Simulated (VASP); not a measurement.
Input of a VASP 6.6.1 run:

INCAR

```
PREC = Accurate
ENCUT = 520
EDIFF = 1E-7
ISMEAR = -1
SIGMA = 0.05
LREAL = F
LASPH = T
NELM = 100
ALGO = Normal
ISIF = 2
LWAVE = F
LCHARG = F
ISPIN = 2
MAGMOM = 4 0 0 0
LORBIT = 11
LMAXMIX = 6
GGA = PE
NBANDS = 27
```

KPOINTS

```
Automatic mesh
0
Gamma
  9 9 9
```

Contents of POSCAR:

```
PmAs3
1.0
   -2.0672823200      2.0672823200      5.0630535100
    2.0672823200     -2.0672823200      5.0630535100
    2.0672823200      2.0672823200     -5.0630535100
Pm As
1 3
Direct
    0.0000000000      0.0000000000      0.0000000000
    0.5000000000      0.5000000000      0.0000000000
    0.2500000000      0.7500000000      0.5000000000
    0.7500000000      0.2500000000      0.5000000000
```

Potentials or basis: VASP PAW PBE potentials, release 64 (Pm, As).

Command:

```bash
$ cat potpaw_PBE.64/Pm/POTCAR potpaw_PBE.64/As/POTCAR > POTCAR
$ mpirun -np 1 vasp_std > vasp.out
```

Q: What does it give for the site moments?

A: Pm +4.21; As -0.04, +0.00 μB.

Q: Predict the pressure.

A: -0.6 GPa.

Caveat: the magnetic or orbital state may not be the lowest. The state reached can hang on the start; a lower one may exist.

The PBE single point behind this (4 atoms in its input) took 14 min of wall time on one MPI rank of Intel Xeon Platinum 8259CL (Skylake/Cascade Lake). The host was shared, so the time is rough.
